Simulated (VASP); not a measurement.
# Li2Pd (P6/mmm) in VASP: notebook

Runs on Li2Pd. Level: r2SCAN. Tasks: single point, relaxation of cell and atoms.

All numbers are computed with VASP 6.6.1; they aren't measurements. Logs are shortened: lines on timing, memory, paths and dates and some standing lists are left out, and cuts for length are marked.

**1. The cell of the first run**

Symmetry: P6/mmm, No. 191, hexagonal system. The conventional cell has a = 4.323 Å, b = 4.323 Å, c = 2.680 Å, α = 90.00°, β = 90.00°, γ = 120.00°. Li (site symmetry -6m2) has 5 Li at 2.50 to 2.68 Å and 6 Pd at 2.83 Å within 3.3 Å. Pd (site symmetry 6/mmm) has 2 Pd at 2.68 Å and 12 Li at 2.83 Å within 3.5 Å.

**2. Single point, r2SCAN**

File POSCAR:

```
Li2Pd
1.0
    4.3227602824      0.0000000000      0.0000000000
   -2.1613801412      3.7436202190      0.0000000000
    0.0000000000      0.0000000000      2.6796432476
Li Pd
2 1
Direct
    0.3333333333      0.6666666667      0.5000000000
    0.6666666667      0.3333333333      0.5000000000
    0.0000000000      0.0000000000      0.0000000000
```

File INCAR.step1:

```
SYSTEM = Li2Pd
PREC     = Accurate       ! precision mode
ENCUT    = 830            ! plane-wave cutoff, eV
ISMEAR   = -1             ! smearing method
SIGMA    = 0.15           ! smearing width, eV
LREAL    = .FALSE.        ! projectors in reciprocal space
LASPH    = .TRUE.         ! aspherical terms in the spheres
NELM     = 120            ! most SCF steps
NBANDS   = 15             ! bands
GGA      = PE             ! functional
ALGO     = Normal         ! electronic algorithm
EDIFF    = 1E-5           ! SCF threshold, eV
LWAVE    = .TRUE.         ! write WAVECAR
LCHARG   = .FALSE.        ! write CHGCAR
GGA_COMPAT= .FALSE.
```

File INCAR.step2:

```
SYSTEM = Li2Pd
PREC     = Accurate       ! precision mode
ENCUT    = 830            ! plane-wave cutoff, eV
EDIFF    = 1E-6           ! SCF threshold, eV
ISMEAR   = -1             ! smearing method
SIGMA    = 0.15           ! smearing width, eV
LREAL    = .FALSE.        ! projectors in reciprocal space
LASPH    = .TRUE.         ! aspherical terms in the spheres
NELM     = 120            ! most SCF steps
ALGO     = Normal         ! electronic algorithm
ISIF     = 2              ! what is computed and relaxed
LWAVE    = .FALSE.        ! write WAVECAR
LCHARG   = .FALSE.        ! write CHGCAR
METAGGA  = R2SCAN         ! meta-GGA
LMIXTAU  = .TRUE.       
NBANDS   = 15             ! bands
ISTART   = 1            
GGA_COMPAT= .FALSE.
```

File KPOINTS:

```
regular mesh
0
G
  7 7 9
  0 0 0
```

Potentials or basis: VASP PAW PBE potentials, release 64 (Li_sv, Pd).

The run is started by

```bash
cat potpaw_PBE.64/Li_sv/POTCAR potpaw_PBE.64/Pd/POTCAR > POTCAR
cp INCAR.step1 INCAR
mpirun -np 1 vasp_std > vasp.out
cp INCAR.step2 INCAR
mpirun -np 1 vasp_std > vasp.out
```

OUTCAR:

```text
SYSTEM = Li2Pd
   PREC = Accurate
   ENCUT = 830
   EDIFF = 1E-6
   ISMEAR = -1
   LREAL = .FALSE.
   LASPH = .TRUE.
   NELM = 120
   ISIF = 2
   METAGGA = R2SCAN
   ISTART = 1

 ion  position               nearest neighbor table
   1  0.333  0.667  0.500-   2 2.50   2 2.50   2 2.50   3 2.83   3 2.83   3 2.83   3 2.83   3 2.83
                             3 2.83
   2  0.667  0.333  0.500-   1 2.50   1 2.50   1 2.50   3 2.83   3 2.83   3 2.83   3 2.83   3 2.83
                             3 2.83
   3  0.000  0.000  0.000-   1 2.83   2 2.83   1 2.83   2 2.83   1 2.83   1 2.83   2 2.83   2 2.83
                             2 2.83   2 2.83   1 2.83   1 2.83

  LATTYP: Found a hexagonal cell.
 ALAT       =     4.3227602824
 C/A-ratio  =     0.6198917064

  Lattice vectors:

 A1 = (   4.3227602824,   0.0000000000,   0.0000000000)
 A2 = (  -2.1613801412,   3.7436202190,   0.0000000000)
 A3 = (   0.0000000000,   0.0000000000,   2.6796432476)

Analysis of symmetry for initial positions (statically):
=====================================================================
 Subroutine PRICEL returns:
 Original cell was already a primitive cell.

 Routine SETGRP: Setting up the symmetry group for a
 hexagonal supercell.

 Subroutine GETGRP returns: Found 24 space group operations
 (whereof 24 operations were pure point group operations)
 out of a pool of 24 trial point group operations.

The static configuration has the point symmetry D_6h.

Analysis of symmetry for dynamics (positions and initial velocities):
=====================================================================
 Subroutine PRICEL returns:
 Original cell was already a primitive cell.

 Routine SETGRP: Setting up the symmetry group for a
 hexagonal supercell.

 Subroutine GETGRP returns: Found 24 space group operations
 (whereof 24 operations were pure point group operations)
 out of a pool of 24 trial point group operations.

The dynamic configuration has the point symmetry D_6h.

 Subroutine INISYM returns: Found 24 space group operations
 (whereof 24 operations are pure point group operations),
 and found     1 'primitive' translations

----------------------------------------------------------------------------------------

                                     Primitive cell

  volume of cell :      43.3641

  direct lattice vectors                    reciprocal lattice vectors
[... 100 lines left out ...]
   NELECT =      16.0000    total number of electrons
   NUPDOWN=      -1.0000    fix difference up-down
   EMIN   =  10.00;   EMAX   =-10.00  energy-range for DOS
   EFERMI =   0.00;   METHOD = LEGACY
   ISMEAR =    -1;   SIGMA  =   0.15  broadening in eV -4-tet -1-fermi 0-gaus
   EFERMI_NEDOS =   21; number of points for ismear=-14 and -15
   IALGO  =     38    algorithm
   IMIX   =      4    mixing-type and parameters
     AMIX     =   0.40;   BMIX     =  1.00
     AMIX_MAG =   1.60;   BMIX_MAG =  1.00
  volume/ion in A,a.u.               =      14.45        97.55
  Fermi-wavevector in a.u.,A,eV,Ry     =   1.174189  2.218896 18.758637  1.378721
  Thomas-Fermi vector in A             =   2.310591
   LORBIT       =      0    0 simple, 1 ext, 2 COOP (PROOUT), +10 PAW based schemes
   METAGGA = R2SCAN    functional components
   LHFCALC =     F    Hartree Fock is set to
   AEXX    =    0.0000 exact exchange contribution
   IVDW    =     0    specifies the selected vdW correction
   LEPSILON=     F    determine dielectric tensor
   LRPA    =     F    only Hartree local field effects (RPA)
 non-spin polarized calculation
  energy-cutoff  :      830.00
  volume of cell :       43.36
 maximum number of plane-waves:      2376
 NGX is ok and might be reduce to    42
   NGX = 21   NGY = 21   NGZ = 13

 number of electron      15.9999995 magnetization

 Free energy of the ion-electron system (eV)
  ---------------------------------------------------
  ext. energy  EPLUGINS =         0.00000000
  ---------------------------------------------------
  free energy    TOTEN  =       -28.82543648 eV

  energy without entropy =      -28.77999624  energy(sigma->0) =      -28.80271636

 E-fermi :   4.3395     XC(G=0): -10.3904

 val. band max:        4.2860048012   @ k =   0.4286   0.1429   0.2222
 cond. band min:       4.3492236427   @ k =   0.2857   0.1429   0.1111
 fundamental gap:      0.0632188415
 Fermi energy:         4.3395324433

 k-point     1 :       0.0000    0.0000    0.0000
  band No.  band energies     occupation
      1     -43.2912      2.00000
      2     -43.2157      2.00000
      3      -1.1277      2.00000
      4       0.3923      2.00000
      5       1.2073      2.00000
      6       1.2073      2.00000
      7       3.2041      1.99897
      8       3.2041      1.99897
      9       8.2627      0.00000
     10       8.2627      0.00000
     11       9.9356      0.00000
     12       9.9356      0.00000
     13      13.6913      0.00000
     14      14.5865      0.00000
[... 401 lines left out ...]
      2     -43.2362      2.00000
      3       1.2808      2.00000
      4       1.3798      2.00000
      5       1.4548      2.00000
      6       1.9296      2.00000
      7       1.9679      2.00000
      8       2.4535      1.99999
      9       4.7851      0.09758
     10       5.5981      0.00045
     11      13.3294      0.00000
     12      13.9555      0.00000
     13      14.4717      0.00000
     14      17.0606      0.00000
     15      17.1193      0.00000

 [... further k-points ...]

------------------------ aborting loop because EDIFF is reached ----------------------------------------

  FORCE on cell =-STRESS in cart. coord.  units (eV):
  Direction    XX          YY          ZZ          XY          YZ          ZX
  --------------------------------------------------------------------------------------
  -------------------------------------------------------------------------------------
  Total       -0.6279483     -0.6279483     -0.5342947      0.0000000      0.0000000      0.0000000
  in kB      -23.2008861    -23.2008861    -19.7406548      0.0000000      0.0000000      0.0000000
  external PRESSURE =     -22.0474757 kB  Pullay stress =       0.0000000 kB

 VOLUME and BASIS-vectors are now :
 -----------------------------------------------------------------------------
  energy-cutoff  :      830.00
  volume of cell :       43.36
      direct lattice vectors                 reciprocal lattice vectors
     4.322760282  0.000000000  0.000000000     0.231333670  0.133560557  0.000000000
    -2.161380141  3.743620219  0.000000000     0.000000000  0.267121113  0.000000000
     0.000000000  0.000000000  2.679643248     0.000000000  0.000000000  0.373184005

 POSITION                                       TOTAL-FORCE (eV/Angst)
 -----------------------------------------------------------------------------------
     -0.00000      2.49575      1.33982         0.000000      0.000000      0.000000
      2.16138      1.24787      1.33982        -0.000000      0.000000     -0.000000
      0.00000      0.00000      0.00000         0.000000      0.000000      0.000000
 -----------------------------------------------------------------------------------
    total drift:                                0.000000      0.000000     -0.000000

  FREE ENERGIE OF THE ION-ELECTRON SYSTEM (eV)
  ---------------------------------------------------
  free  energy   TOTEN  =       -28.8254364843 eV

  energy  without entropy=      -28.7799962356  energy(sigma->0) =      -28.80271636
```

OUTCAR.step1:

```text
SYSTEM = Li2Pd
   PREC = Accurate
   ENCUT = 830
   ISMEAR = -1
   LREAL = .FALSE.
   LASPH = .TRUE.
[... 660 lines left out ...]
     -0.00000      2.49575      1.33982         0.000000      0.000000     -0.000000
      2.16138      1.24787      1.33982        -0.000000      0.000000      0.000000
      0.00000      0.00000      0.00000        -0.000000     -0.000000      0.000000
 -----------------------------------------------------------------------------------
    total drift:                               -0.000000      0.000000     -0.000000

  FREE ENERGIE OF THE ION-ELECTRON SYSTEM (eV)
  ---------------------------------------------------
  free  energy   TOTEN  =       -10.2041520992 eV

  energy  without entropy=      -10.1548404147  energy(sigma->0) =      -10.17949626
```

Run time: 3.4 min. Hardware: 1 thread of Oxide Virtual Turin-like, shared host; peak memory 0.21 GiB.

Results:

- Free energy: -28.8254 eV
- Pressure: -2.2 GPa
- Band gap on the k mesh: zero (bands 8 and 9 overlap by 2.21 eV)

Caveat: the PAW data sets were made with another functional, which shifts forces and pressure a little.

[end of part 1 of 2]

The gap in the log of VASP goes by the Fermi energy; the results here count the filled bands.